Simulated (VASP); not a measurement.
# MgSiSb2 (I-42d) in VASP: notebook

Runs on MgSiSb2. Level: PBEsol. Tasks: single point, relaxation of cell and atoms.

All numbers are computed with VASP 6.6.1; they aren't measurements. Logs are shortened: lines on timing, memory, paths and dates and some standing lists are left out, and cuts for length are marked.

### 1 The cell of the first run

It takes space group I-42d (No. 122, tetragonal). The conventional cell has a = 6.444 Å, b = 6.444 Å, c = 11.943 Å, α = 90.00°, β = 90.00°, γ = 90.00°. Within 3.7 Å of Mg (site symmetry -4) lie 4 Sb at 2.84 Å. Within 3.4 Å of Si (site symmetry -4) lie 4 Sb at 2.61 Å. Within 3.4 Å of Sb (site symmetry 2) lie 2 Si at 2.61 Å and 2 Mg at 2.84 Å.

### 2 Single point, PBEsol

The input, INCAR:

```
SYSTEM = MgSiSb2
ALGO = Normal
EDIFF = 1E-6
ENCUT = 600
GGA = PS
GGA_COMPAT = .FALSE.
ISIF = 2
ISMEAR = 0
LASPH = .TRUE.
LCHARG = .FALSE.
LREAL = .FALSE.
LWAVE = .FALSE.
NBANDS = 26
NELM = 120
PREC = Accurate
SIGMA = 0.1
```

The input, KPOINTS:

```
k-points
0
G
  4 4 4
  0 0 0
```

The input, POSCAR:

```
MgSiSb2
1.0
   -3.2222010000      3.2222010000      5.9716060000
    3.2222010000     -3.2222010000      5.9716060000
    3.2222010000      3.2222010000     -5.9716060000
Mg Si Sb
2 2 4
Direct
    0.0000000000      0.0000000000      0.0000000000
    0.7500000000      0.2500000000      0.5000000000
    0.5000000000      0.5000000000      0.0000000000
    0.2500000000      0.7500000000      0.5000000000
    0.8750000000      0.4049210000      0.0299210000
    0.3750000000      0.8450790000      0.9700790000
    0.1549210000      0.1250000000      0.5299210000
    0.5950790000      0.6250000000      0.4700790000
```

Potentials or basis: VASP PAW PBE potentials, release 64 (Mg, Si, Sb).

Started as:

```console
$ cat potpaw_PBE.64/Mg/POTCAR potpaw_PBE.64/Si/POTCAR potpaw_PBE.64/Sb/POTCAR > POTCAR
$ mpirun -np 1 vasp_std > vasp.out
```

OUTCAR:

```text
SYSTEM = MgSiSb2
   EDIFF = 1E-6
   ENCUT = 600
   GGA = PS
   ISIF = 2
   ISMEAR = 0
   LASPH = .TRUE.
   LREAL = .FALSE.
   NELM = 120
   PREC = Accurate

 ion  position               nearest neighbor table
   1  0.000  0.000  0.000-   7 2.84   5 2.84   6 2.84   8 2.84
   2  0.750  0.250  0.500-   5 2.84   7 2.84   8 2.84   6 2.84
   3  0.500  0.500  0.000-   5 2.61   6 2.61   7 2.61   8 2.61
   4  0.250  0.750  0.500-   7 2.61   8 2.61   5 2.61   6 2.61
   5  0.875  0.405  0.030-   3 2.61   4 2.61   1 2.84   2 2.84
   6  0.375  0.845  0.970-   3 2.61   4 2.61   1 2.84   2 2.84
   7  0.155  0.125  0.530-   4 2.61   3 2.61   2 2.84   1 2.84
   8  0.595  0.625  0.470-   4 2.61   3 2.61   2 2.84   1 2.84

  LATTYP: Found a body centered tetragonal cell.
 ALAT       =     6.4444020000
 C/A-ratio  =     1.8532692405

  Lattice vectors:

 A1 = (  -3.2222010000,   3.2222010000,   5.9716060000)
 A2 = (   3.2222010000,  -3.2222010000,   5.9716060000)
 A3 = (   3.2222010000,   3.2222010000,  -5.9716060000)

Analysis of symmetry for initial positions (statically):
=====================================================================
 Subroutine PRICEL returns:
 Original cell was already a primitive cell.

 Routine SETGRP: Setting up the symmetry group for a
 body centered tetragonal supercell.

 Subroutine GETGRP returns: Found  8 space group operations
 (whereof  4 operations were pure point group operations)
 out of a pool of 16 trial point group operations.

The static configuration has the point symmetry S_4 .
 The point group associated with its full space group is D_2d.

Analysis of symmetry for dynamics (positions and initial velocities):
=====================================================================
 Subroutine PRICEL returns:
 Original cell was already a primitive cell.

 Routine SETGRP: Setting up the symmetry group for a
 body centered tetragonal supercell.

 Subroutine GETGRP returns: Found  8 space group operations
 (whereof  4 operations were pure point group operations)
 out of a pool of 16 trial point group operations.

The dynamic configuration has the point symmetry S_4 .
 The point group associated with its full space group is D_2d.

 Subroutine INISYM returns: Found  8 space group operations
 (whereof  4 operations are pure point group operations),
 and found     1 'primitive' translations

[... 97 lines left out ...]
   NSW    =      0    number of steps for IOM
   IBRION =     -1    ionic relax: 0-MD 1-quasi-New 2-CG
   NFREE  =      0    steps in history (QN), initial steepest desc. (CG)
   ISIF   =      2    stress and relaxation
   ISYM   =      2    0-nonsym 1-usesym 2-fastsym
   POTIM  = 0.5000    time-step for ionic-motion
   TEBEG  =    0.0;   TEEND  =   0.0 temperature during run
   PSTRESS=    0.0 pullay stress
   NELECT =      32.0000    total number of electrons
   NUPDOWN=      -1.0000    fix difference up-down
   EMIN   =  10.00;   EMAX   =-10.00  energy-range for DOS
   EFERMI =   0.00;   METHOD = LEGACY
   ISMEAR =     0;   SIGMA  =   0.10  broadening in eV -4-tet -1-fermi 0-gaus
   EFERMI_NEDOS =   21; number of points for ismear=-14 and -15
   IALGO  =     38    algorithm
   IMIX   =      4    mixing-type and parameters
     AMIX     =   0.40;   BMIX     =  1.00
     AMIX_MAG =   1.60;   BMIX_MAG =  1.00
  volume/ion in A,a.u.               =      31.00       209.20
  Fermi-wavevector in a.u.,A,eV,Ry     =   0.827255  1.563285  9.311157  0.684351
  Thomas-Fermi vector in A             =   1.939428
   LORBIT       =      0    0 simple, 1 ext, 2 COOP (PROOUT), +10 PAW based schemes
   GGA     = PS    functional components
   LHFCALC =     F    Hartree Fock is set to
   AEXX    =    0.0000 exact exchange contribution
   IVDW    =     0    specifies the selected vdW correction
   LEPSILON=     F    determine dielectric tensor
   LRPA    =     F    only Hartree local field effects (RPA)
 non-spin polarized calculation
 Gauss-broadening in eV      SIGMA  =   0.10
  energy-cutoff  :      600.00
  volume of cell :      248.00
 maximum number of plane-waves:      8306
   NGX = 29   NGY = 29   NGZ = 29

 number of electron      32.0000000 magnetization

 Free energy of the ion-electron system (eV)
  ---------------------------------------------------
  ext. energy  EPLUGINS =         0.00000000
  ---------------------------------------------------
  free energy    TOTEN  =       -33.22672127 eV

  energy without entropy =      -33.22672127  energy(sigma->0) =      -33.22672127

 E-fermi :   4.1692     XC(G=0):  -8.4851

 val. band max:        3.7867061099   @ k =   0.0000   0.0000   0.0000
 cond. band min:       4.5523385772   @ k =   0.0000   0.0000   0.0000
 fundamental gap:      0.7656324672
 Fermi energy:         4.1691598033

 k-point     1 :       0.0000    0.0000    0.0000
  band No.  band energies     occupation
      1      -7.3075      2.00000
      2      -5.0324      2.00000
      3      -5.0324      2.00000
      4      -4.9384      2.00000
      5      -4.2367      2.00000
      6      -1.6460      2.00000
[... 366 lines left out ...]
     25       8.7297      0.00000
     26       8.7414      0.00000

------------------------ aborting loop because EDIFF is reached ----------------------------------------

  FORCE on cell =-STRESS in cart. coord.  units (eV):
  Direction    XX          YY          ZZ          XY          YZ          ZX
  --------------------------------------------------------------------------------------
  -------------------------------------------------------------------------------------
  Total       -2.3079433     -2.3079433     -2.2717440      0.0000000     -0.0000000      0.0000000
  in kB      -14.9100579    -14.9100579    -14.6761985      0.0000000     -0.0000000      0.0000000
  external PRESSURE =     -14.8321048 kB  Pullay stress =       0.0000000 kB

 VOLUME and BASIS-vectors are now :
 -----------------------------------------------------------------------------
  energy-cutoff  :      600.00
  volume of cell :      248.00
      direct lattice vectors                 reciprocal lattice vectors
    -3.222201000  3.222201000  5.971606000     0.000000000  0.155173436  0.083729570
     3.222201000 -3.222201000  5.971606000     0.155173436  0.000000000  0.083729570
     3.222201000  3.222201000 -5.971606000     0.155173436  0.155173436  0.000000000

 POSITION                                       TOTAL-FORCE (eV/Angst)
 -----------------------------------------------------------------------------------
      0.00000      0.00000      0.00000        -0.000000      0.000000      0.000000
      0.00000      3.22220      2.98580        -0.000000      0.000000      0.000000
      0.00000      0.00000      5.97161        -0.000000      0.000000     -0.000000
      3.22220      0.00000      2.98580         0.000000      0.000000      0.000000
     -1.41828      1.61110      7.46451         0.071046      0.000000     -0.000000
      4.64048      1.61110      1.49290        -0.071046      0.000000      0.000000
      1.61110      1.80392     -1.49290         0.000000      0.071046     -0.000000
      1.61110      1.41828      4.47870         0.000000     -0.071046      0.000000
 -----------------------------------------------------------------------------------
    total drift:                                0.000000      0.000000      0.000000

  FREE ENERGIE OF THE ION-ELECTRON SYSTEM (eV)
  ---------------------------------------------------
  free  energy   TOTEN  =       -33.2267212668 eV

  energy  without entropy=      -33.2267212660  energy(sigma->0) =      -33.22672127
```

OSZICAR:

```text
N       E                     dE             d eps       ncg     rms          rms(c)
DAV:   1     0.130674763681E+03    0.13067E+03   -0.11323E+04   676   0.106E+03
DAV:   2    -0.213269001160E+02   -0.15200E+03   -0.14081E+03   808   0.154E+02
DAV:   3    -0.334978930033E+02   -0.12171E+02   -0.11922E+02   870   0.463E+01
DAV:   4    -0.337353046359E+02   -0.23741E+00   -0.23685E+00   814   0.724E+00
DAV:   5    -0.337403065152E+02   -0.50019E-02   -0.50007E-02   998   0.120E+00    0.655E+00
DAV:   6    -0.333608375803E+02    0.37947E+00   -0.30875E-01   834   0.187E+00    0.399E+00
DAV:   7    -0.332271001176E+02    0.13374E+00   -0.40535E-01   826   0.223E+00    0.649E-01
DAV:   8    -0.332264144653E+02    0.68565E-03   -0.31476E-02   802   0.734E-01    0.147E-01
DAV:   9    -0.332266443840E+02   -0.22992E-03   -0.16907E-03   818   0.200E-01    0.829E-02
DAV:  10    -0.332267133554E+02   -0.68971E-04   -0.24424E-04   838   0.650E-02    0.184E-02
DAV:  11    -0.332267204258E+02   -0.70703E-05   -0.20444E-05   844   0.222E-02    0.102E-02
DAV:  12    -0.332267212668E+02   -0.84103E-06   -0.68181E-06   810   0.103E-02
   1 F= -.33226721E+02 E0= -.33226721E+02  d E =-.762178E-09
```

stdout:

```text
POSCAR found type information on POSCAR MgSiSb
 POSCAR found :  3 types and       8 ions
 scaLAPACK will be used
 -----------------------------------------------------------------------------
|                                                                             |
|                                                                             |
|     You enforced a specific xc type in the INCAR file but a different       |
|     I HOPE YOU KNOW WHAT YOU ARE DOING!                                     |
|                                                                             |
 -----------------------------------------------------------------------------

 LDA part: xc-table for (Slater+PW92), standard interpolation
 POSCAR, INCAR and KPOINTS ok, starting setup
 FFT: planning ... GRIDC
 FFT: planning ... GRID_SOFT
 FFT: planning ... GRID
 WAVECAR not read
 entering main loop
```

It took 5.1 min on 1 thread of AMD EPYC 7R13, shared host; peak memory 0.54 GiB.

What came out:

| Property | Result |
| --- | --- |
| Free energy | -33.2267 eV |
| Pressure | -1.5 GPa |
| Largest force | 0.071 eV/Å |
| Band gap on the k mesh | 0.77 eV |

Forces on the atoms (eV/Å):
```
Mg   0.000  0.000  0.000
Mg   0.000  0.000  0.000
Si   0.000  0.000  0.000
Si   0.000  0.000  0.000
Sb   0.071  0.000  0.000
Sb  -0.071  0.000  0.000
Sb   0.000  0.071  0.000
Sb   0.000 -0.071  0.000
```

Caveat: semilocal functionals underestimate gaps, and a narrow one can read as zero; the PAW data sets were made with another functional, which shifts forces and pressure a little; spin-orbit coupling is left out, which moves the levels of the heavy elements. A k mesh can miss the band edges.

### 3 Single point, PBEsol

This run uses another cell than the first one, of 29.86 Å³/atom.

The input, INCAR:

```
PREC     = Accurate       # precision mode
ENCUT    = 600            # plane-wave cutoff, eV
EDIFF    = 1E-6           # SCF threshold, eV
ISMEAR   = 0              # smearing method
SIGMA    = 0.02           # smearing width, eV
LREAL    = F              # projectors in reciprocal space
LASPH    = T              # aspherical terms in the spheres
NELM     = 120            # most SCF steps
ALGO     = Normal         # electronic algorithm
ISIF     = 2              # what is computed and relaxed
LWAVE    = F              # write WAVECAR
LCHARG   = F              # write CHGCAR
GGA      = PS             # functional
NBANDS   = 26             # bands
GGA_COMPAT= F
```

The input, KPOINTS:

```
regular mesh
0
Gamma
  6 6 6
```

The input, POSCAR:

```
MgSiSb2
1.0
   -3.1894910355      3.1894910355      5.8704151131
    3.1894910355     -3.1894910355      5.8704151131
    3.1894910355      3.1894910355     -5.8704151131
Mg Si Sb
2 2 4
Direct
    0.0000000000      0.0000000000      0.0000000000
    0.7500000000      0.2500000000      0.5000000000
    0.5000000000      0.5000000000      0.0000000000
    0.2500000000      0.7500000000      0.5000000000
    0.8750000000      0.4057909559      0.0307909559
    0.3750000000      0.8442090441      0.9692090441
    0.1557909559      0.1250000000      0.5307909559
    0.5942090441      0.6250000000      0.4692090441
```

Potentials or basis: VASP PAW PBE potentials, release 64 (Mg, Si, Sb).

Started as:

```console
$ cat potpaw_PBE.64/Mg/POTCAR potpaw_PBE.64/Si/POTCAR potpaw_PBE.64/Sb/POTCAR > POTCAR
$ mpirun -np 1 vasp_std > vasp.out
```

Run time: 10 min. Hardware: 1 thread of AMD EPYC 7R13, shared host; peak memory 0.62 GiB.

The run converged. Its results:

* Free energy: -33.2704 eV
* Pressure: 0.3 GPa
* Largest force: 0.039 eV/Å
* Band gap on the k mesh: 0.86 eV

Forces in eV/Å, atoms in the order of the input:
```
Mg   0.000  0.000  0.000
Mg   0.000  0.000  0.000
Si   0.000  0.000  0.000
Si   0.000  0.000  0.000
Sb  -0.039  0.000  0.000
Sb   0.039  0.000  0.000
Sb   0.000 -0.039  0.000
Sb   0.000  0.039  0.000
```

Levels at points of the mesh, in eV from the valence-band top:
| k point | band 13 | band 14 | band 15 | band 16 | band 17 | band 18 | band 19 | band 20 |
| --- | --- | --- | --- | --- | --- | --- | --- | --- |
| (0.00, 0.00, 0.00) | -1.90 | -0.24 | -0.24 | 0.00 | 0.86 | 0.99 | 1.27 | 2.42 |
| (0.50, 0.00, 0.00) | -1.72 | -1.28 | -1.04 | -0.65 | 1.82 | 1.86 | 2.35 | 2.92 |
| (0.50, 0.50, 0.00) | -1.03 | -1.03 | -0.53 | -0.53 | 0.95 | 0.95 | 2.31 | 2.31 |
| (0.50, 0.50, 0.50) | -1.86 | -1.86 | -0.82 | -0.82 | 0.89 | 0.89 | 1.32 | 1.32 |

Caveat: the PAW data sets were made with another functional, which shifts forces and pressure a little; spin-orbit coupling is left out, which moves the levels of the heavy elements. A k mesh can miss the band edges.

(Part 1 of 2 ends here.)
